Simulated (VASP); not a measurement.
# CaHN (I4mm) in VASP: single point with r2SCAN

Aim: the single point of CaHN with r2SCAN.

Program: VASP 6.6.1. These are calculated values, not measurements. Logs are shortened: lines on timing, memory, paths and dates and some standing lists are left out, and cuts for length are marked.

### 1 The crystal as given

It takes space group I4mm (No. 107, tetragonal). The conventional cell has a = 3.528 Å, b = 3.528 Å, c = 5.678 Å, α = 90.00°, β = 90.00°, γ = 90.00°. Ca (site symmetry 4mm) has 5 N at 2.31 to 2.55 Å and 5 H at 2.34 to 2.54 Å as nearest neighbours. H (site symmetry 4mm) has 1 N at 1.03 Å as nearest neighbours. Around N (site symmetry 4mm) lie 1 H at 1.03 Å.

The cell comes from a database or a generator and needn't be the stable form of this composition.

### 2 Single point, r2SCAN

POSCAR

```
CaHN
1.0
   -1.7640407162      1.7640407162      2.8390341091
    1.7640407162     -1.7640407162      2.8390341091
    1.7640407162      1.7640407162     -2.8390341091
Ca H N
1 1 1
Direct
    0.0517159100      0.0517159100      0.0000000000
    0.6399354400      0.6399354400      0.0000000000
    0.4583496500      0.4583496500      0.0000000000
```

INCAR.step1

```
SYSTEM = CaHN
PREC = Accurate ; ENCUT = 520
ISMEAR = 0 ; SIGMA = 0.1
LREAL = .False. ; LASPH = .True.
NELM = 100 ; NBANDS = 15
GGA = PE ; ALGO = Normal
EDIFF = 1E-4 ; LWAVE = .True.
LCHARG = .False.
```

INCAR.step2

```
SYSTEM = CaHN
PREC = Accurate ; ENCUT = 520
EDIFF = 1E-7 ; ISMEAR = 0
SIGMA = 0.1 ; LREAL = .False.
LASPH = .True. ; NELM = 100
ALGO = Normal ; ISIF = 2
LWAVE = .False. ; LCHARG = .False.
METAGGA = R2SCAN ; LMIXTAU = .True.
NBANDS = 15 ; ISTART = 1
```

KPOINTS

```
Automatic mesh
0
Gamma
  8 8 8
  0 0 0
```

Potentials or basis: VASP PAW PBE potentials, release 64 (Ca_sv, H, N).

Launch:

```sh
> cat potpaw_PBE.64/Ca_sv/POTCAR potpaw_PBE.64/H/POTCAR potpaw_PBE.64/N/POTCAR > POTCAR
> cp INCAR.step1 INCAR
> mpirun -np 1 vasp_std > vasp.out
> cp INCAR.step2 INCAR
> mpirun -np 1 vasp_std > vasp.out
```

OUTCAR:

```text
SYSTEM = CaHN
   PREC = Accurate
   ENCUT = 520
   EDIFF = 1E-7
   ISMEAR = 0
   LREAL = .False.
   LASPH = .True.
   NELM = 100
   ISIF = 2
   METAGGA = R2SCAN
   ISTART = 1

 ion  position               nearest neighbor table
   1  0.052  0.052  0.000-   3 2.31
   2  0.640  0.640  0.000-   3 1.03
   3  0.458  0.458  0.000-   2 1.03   1 2.31

  LATTYP: Found a body centered tetragonal cell.
 ALAT       =     3.5280814324
 C/A-ratio  =     1.6093926195

  Lattice vectors:

 A1 = (  -1.7640407162,   1.7640407162,   2.8390341091)
 A2 = (   1.7640407162,  -1.7640407162,   2.8390341091)
 A3 = (   1.7640407162,   1.7640407162,  -2.8390341091)

Analysis of symmetry for initial positions (statically):
=====================================================================
 Subroutine PRICEL returns:
 Original cell was already a primitive cell.

 Routine SETGRP: Setting up the symmetry group for a
 body centered tetragonal supercell.

 Subroutine GETGRP returns: Found  8 space group operations
 (whereof  8 operations were pure point group operations)
 out of a pool of 16 trial point group operations.

The static configuration has the point symmetry C_4v.

Analysis of symmetry for dynamics (positions and initial velocities):
=====================================================================
 Subroutine PRICEL returns:
 Original cell was already a primitive cell.

 Routine SETGRP: Setting up the symmetry group for a
 body centered tetragonal supercell.

 Subroutine GETGRP returns: Found  8 space group operations
 (whereof  8 operations were pure point group operations)
 out of a pool of 16 trial point group operations.

The dynamic configuration has the point symmetry C_4v.

 Subroutine INISYM returns: Found  8 space group operations
 (whereof  8 operations are pure point group operations),
 and found     1 'primitive' translations

----------------------------------------------------------------------------------------

                                     Primitive cell

  volume of cell :      35.3385

  direct lattice vectors                    reciprocal lattice vectors
    -1.764040716  1.764040716  2.839034109     0.000000000  0.283440170  0.176116236
     1.764040716 -1.764040716  2.839034109     0.283440170  0.000000000  0.176116236
     1.764040716  1.764040716 -2.839034109     0.283440170  0.283440170  0.000000000

  length of vectors
     3.779390688  3.779390688  3.779390688     0.333699353  0.333699353  0.400844932

  position of ions in fractional coordinates (direct lattice)
     0.051715910  0.051715910  0.000000000
     0.639935440  0.639935440  0.000000000
     0.458349650  0.458349650  0.000000000

  ion indices of the primitive-cell ions
   primitive index   ion index
                 1           1
                 2           2
                 3           3

----------------------------------------------------------------------------------------

 KPOINTS: Automatic mesh

Automatic generation of k-mesh.
 Grid dimensions read from file:
 generate k-points for:    8    8    8

 Generating k-lattice:

  Cartesian coordinates                     Fractional coordinates (reciprocal lattice)
     0.000000000  0.035430021  0.022014529     0.125000000 -0.000000000  0.000000000
     0.035430021  0.000000000  0.022014529    -0.000000000  0.125000000  0.000000000
     0.035430021  0.035430021  0.000000000     0.000000000  0.000000000  0.125000000

  Length of vectors
     0.041712419  0.041712419  0.050105617

  Shift w.r.t. Gamma in fractional coordinates (k-lattice)
     0.000000000  0.000000000  0.000000000

 Subroutine IBZKPT returns following result:
 ===========================================

 Found     59 irreducible k-points:

 Following reciprocal coordinates:
            Coordinates               Weight
  0.000000  0.000000  0.000000      1.000000
  0.125000  0.000000  0.000000      8.000000
  0.250000  0.000000  0.000000      8.000000
  0.375000  0.000000  0.000000      8.000000
  0.500000  0.000000  0.000000      4.000000
  0.125000  0.125000  0.000000      8.000000
[... 16 lines left out ...]
  0.250000  0.125000  0.125000     16.000000
  0.375000  0.125000  0.125000      8.000000
 [... further k-points ...]
   k-points           NKPTS =     59   k-points in BZ     NKDIM =     59   number of bands    NBANDS=     15
   number of dos      NEDOS =    301   number of ions     NIONS =      3
   total plane-waves  NPLWV =  21952
   dimension x,y,z NGX =    28 NGY =   28 NGZ =   28
   dimension x,y,z NGXF=    56 NGYF=   56 NGZF=   56
   ions per type =               1   1   1
   NGX,Y,Z   is equivalent  to a cutoff of  12.32, 12.32, 12.32 a.u.
   NGXF,Y,Z  is equivalent  to a cutoff of  24.63, 24.63, 24.63 a.u.
 SYSTEM =  CaHN
   PREC   = accura    normal or accurate (medium, high low for compatibility)
   ISTART =      1    job   : 0-new  1-cont  2-samecut
   ICHARG =      0    charge: 1-file 2-atom 10-const
   ISPIN  =      1    spin polarized calculation?
   LNONCOLLINEAR =      F non collinear calculations
   LSORBIT =      F    spin-orbit coupling
   LASPH  =      T    aspherical Exc in radial PAW
   ENCUT  =  520.0 eV  38.22 Ry    6.18 a.u.   7.03  7.03  7.03*2*pi/ulx,y,z
   NELM   =    100;   NELMIN=  2; NELMDL=  0     # of ELM steps
   EDIFF  = 0.1E-06   stopping-criterion for ELM
   LREAL  =      F    real-space projection
   EDIFFG = 0.1E-05   stopping-criterion for IOM
   NSW    =      0    number of steps for IOM
   IBRION =     -1    ionic relax: 0-MD 1-quasi-New 2-CG
   NFREE  =      0    steps in history (QN), initial steepest desc. (CG)
   ISIF   =      2    stress and relaxation
   ISYM   =      2    0-nonsym 1-usesym 2-fastsym
   POTIM  = 0.5000    time-step for ionic-motion
   TEBEG  =    0.0;   TEEND  =   0.0 temperature during run
   PSTRESS=    0.0 pullay stress
   NELECT =      16.0000    total number of electrons
   NUPDOWN=      -1.0000    fix difference up-down
   EMIN   =  10.00;   EMAX   =-10.00  energy-range for DOS
   EFERMI =   0.00;   METHOD = LEGACY
   ISMEAR =     0;   SIGMA  =   0.10  broadening in eV -4-tet -1-fermi 0-gaus
   EFERMI_NEDOS =   21; number of points for ismear=-14 and -15
   IALGO  =     38    algorithm
   IMIX   =      4    mixing-type and parameters
     AMIX     =   0.40;   BMIX     =  1.00
     AMIX_MAG =   1.60;   BMIX_MAG =  1.00
  volume/ion in A,a.u.               =      11.78        79.49
  Fermi-wavevector in a.u.,A,eV,Ry     =   1.257088  2.375551 21.500869  1.580269
  Thomas-Fermi vector in A             =   2.390764
   LORBIT       =      0    0 simple, 1 ext, 2 COOP (PROOUT), +10 PAW based schemes
   METAGGA = R2SCAN    functional components
   LHFCALC =     F    Hartree Fock is set to
   AEXX    =    0.0000 exact exchange contribution
   IVDW    =     0    specifies the selected vdW correction
   LEPSILON=     F    determine dielectric tensor
   LRPA    =     F    only Hartree local field effects (RPA)
 non-spin polarized calculation
 Gauss-broadening in eV      SIGMA  =   0.10
  energy-cutoff  :      520.00
  volume of cell :       35.34
 maximum number of plane-waves:       968
   NGX = 15   NGY = 15   NGZ = 15

 number of electron      15.9999997 magnetization

 Free energy of the ion-electron system (eV)
  ---------------------------------------------------
  ext. energy  EPLUGINS =         0.00000000
  ---------------------------------------------------
  free energy    TOTEN  =       -22.29908603 eV

  energy without entropy =      -22.29908603  energy(sigma->0) =      -22.29908603

 E-fermi :   2.9998     XC(G=0): -10.3734

 val. band max:        2.4650245092   @ k =   0.0000   0.0000   0.0000
 cond. band min:       5.1645983306   @ k =   0.0000   0.0000   0.0000
 fundamental gap:      2.6995738214
 Fermi energy:         2.9998100609

 k-point     1 :       0.0000    0.0000    0.0000
  band No.  band energies     occupation
      1     -38.1239      2.00000
      2     -18.2717      2.00000
      3     -18.1210      2.00000
      4     -18.1210      2.00000
      5     -12.5810      2.00000
      6      -1.3584      2.00000
      7       2.4650      2.00000
      8       2.4650      2.00000
      9       5.1646      0.00000
     10       7.3630      0.00000
     11       8.4529      0.00000
     12       8.4529      0.00000
     13       8.5299      0.00000
     14       9.4421      0.00000
     15      15.2270      0.00000

 k-point     2 :       0.1250    0.0000    0.0000
  band No.  band energies     occupation
      1     -38.1181      2.00000
      2     -18.3025      2.00000
      3     -18.1781      2.00000
      4     -18.1213      2.00000
      5     -12.4541      2.00000
      6      -1.5400      2.00000
      7       1.9894      2.00000
      8       2.3343      2.00000
      9       5.7444      0.00000
     10       7.4398      0.00000
     11       8.0911      0.00000
     12       8.3615      0.00000
     13       9.3506      0.00000
     14       9.9765      0.00000
     15      15.6336      0.00000

 k-point     3 :       0.2500    0.0000    0.0000
  band No.  band energies     occupation
      1     -38.1041      2.00000
      2     -18.4357      2.00000
      3     -18.2462      2.00000
      4     -18.1220      2.00000
      5     -12.1533      2.00000
      6      -1.9710      2.00000
      7       1.2054      2.00000
      8       2.0265      2.00000
      9       6.5830      0.00000
     10       7.8184      0.00000
     11       8.5611      0.00000
     12       8.6020      0.00000
     13      10.2524      0.00000
     14      10.8139      0.00000
     15      15.4110      0.00000

 k-point     4 :       0.3750    0.0000    0.0000
  band No.  band energies     occupation
      1     -38.0901      2.00000
      2     -18.5930      2.00000
      3     -18.2772      2.00000
      4     -18.1226      2.00000
      5     -11.8571      2.00000
      6      -2.3975      2.00000
      7       0.6336      2.00000
      8       1.7332      2.00000
      9       7.0402      0.00000
     10       8.5954      0.00000
     11       9.2285      0.00000
     12       9.4700      0.00000
     13      10.9738      0.00000
     14      11.2382      0.00000
     15      14.2414      0.00000
[... 307 lines left out ...]
 k-point    22 :       0.1250    0.1250    0.1250
  band No.  band energies     occupation
      1     -38.0915      2.00000
      2     -18.4449      2.00000
      3     -18.2571      2.00000
      4     -18.2254      2.00000
      5     -12.0657      2.00000
      6      -1.9481      2.00000
      7       0.9128      2.00000
      8       1.6979      2.00000
      9       7.0063      0.00000
     10       7.2820      0.00000
     11       9.4128      0.00000
     12       9.4809      0.00000
     13       9.8609      0.00000
     14      11.2754      0.00000
     15      15.4129      0.00000

 k-point    23 :       0.2500    0.1250    0.1250
  band No.  band energies     occupation
      1     -38.0797      2.00000
      2     -18.5207      2.00000
      3     -18.2875      2.00000
      4     -18.2417      2.00000
      5     -11.9461      2.00000
      6      -2.2226      2.00000
      7       0.7983      2.00000
      8       1.4415      2.00000
      9       7.3691      0.00000
     10       7.9963      0.00000
     11       9.5398      0.00000
     12       9.9939      0.00000
     13      10.4340      0.00000
     14      11.8174      0.00000
     15      13.7426      0.00000

 k-point    24 :       0.3750    0.1250    0.1250
  band No.  band energies     occupation
      1     -38.0749      2.00000
      2     -18.5557      2.00000
      3     -18.2990      2.00000
      4     -18.2447      2.00000
      5     -11.8983      2.00000
      6      -2.3318      2.00000
      7       0.7567      2.00000
      8       1.3457      2.00000
      9       7.5762      0.00000
     10       8.2319      0.00000
     11       9.4833      0.00000
     12      10.2756      0.00000
     13      11.0237      0.00000
     14      12.0447      0.00000
     15      13.1549      0.00000

 [... further k-points ...]

------------------------ aborting loop because EDIFF is reached ----------------------------------------

  FORCE on cell =-STRESS in cart. coord.  units (eV):
  Direction    XX          YY          ZZ          XY          YZ          ZX
  --------------------------------------------------------------------------------------
  -------------------------------------------------------------------------------------
  Total        0.0055836      0.0055836     -0.0443904      0.0000000      0.0000000      0.0000000
  in kB        0.2531487      0.2531487     -2.0125758      0.0000000      0.0000000      0.0000000
  external PRESSURE =      -0.5020928 kB  Pullay stress =       0.0000000 kB

 VOLUME and BASIS-vectors are now :
 -----------------------------------------------------------------------------
  energy-cutoff  :      520.00
  volume of cell :       35.34
      direct lattice vectors                 reciprocal lattice vectors
    -1.764040716  1.764040716  2.839034109     0.000000000  0.283440170  0.176116236
     1.764040716 -1.764040716  2.839034109     0.283440170  0.000000000  0.176116236
     1.764040716  1.764040716 -2.839034109     0.283440170  0.283440170  0.000000000

 POSITION                                       TOTAL-FORCE (eV/Angst)
 -----------------------------------------------------------------------------------
      0.00000      0.00000      0.29365        -0.000000     -0.000000      0.006918
      0.00000      0.00000      3.63360         0.000000      0.000000     -0.003256
      0.00000      0.00000      2.60254        -0.000000     -0.000000     -0.003662
 -----------------------------------------------------------------------------------
    total drift:                               -0.000000     -0.000000     -0.003724

  FREE ENERGIE OF THE ION-ELECTRON SYSTEM (eV)
  ---------------------------------------------------
  free  energy   TOTEN  =       -22.2990860347 eV

  energy  without entropy=      -22.2990860347  energy(sigma->0) =      -22.29908603
```

It took 1.8 min on 1 thread of Intel Xeon Platinum 8488C (Sapphire Rapids), shared host; peak memory 0.18 GiB.

Results:

| Item | Value |
| --- | --- |
| Free energy | -22.2991 eV |
| Pressure | -0.1 GPa |
| Largest force | 0.007 eV/Å |
| Band gap on the k mesh | 2.70 eV, direct |

Forces on the atoms (eV/Å):
```
Ca   0.000  0.000  0.007
H    0.000  0.000 -0.003
N    0.000  0.000 -0.004
```

Levels at points of the mesh, in eV from the valence-band top:
```
           k point  band 5  band 6  band 7  band 8  band 9  band 10  band 11  band 12
(0.00, 0.00, 0.00)  -15.05   -3.82    0.00    0.00    2.70     4.90     5.99     5.99
(0.50, 0.00, 0.00)  -14.20   -5.04   -2.03   -0.85    4.85     6.27     7.20     7.55
(0.50, 0.50, 0.00)  -14.63   -4.07   -1.57   -1.08    3.78     4.99     7.46     7.58
(0.50, 0.50, 0.50)  -14.63   -5.09   -0.16   -0.16    3.29     5.27     7.58     7.93
```

Caveat: the PAW data sets were made with another functional, which shifts forces and pressure a little. r2SCAN opens gaps a little over a GGA but as a rule still falls short of measured ones.
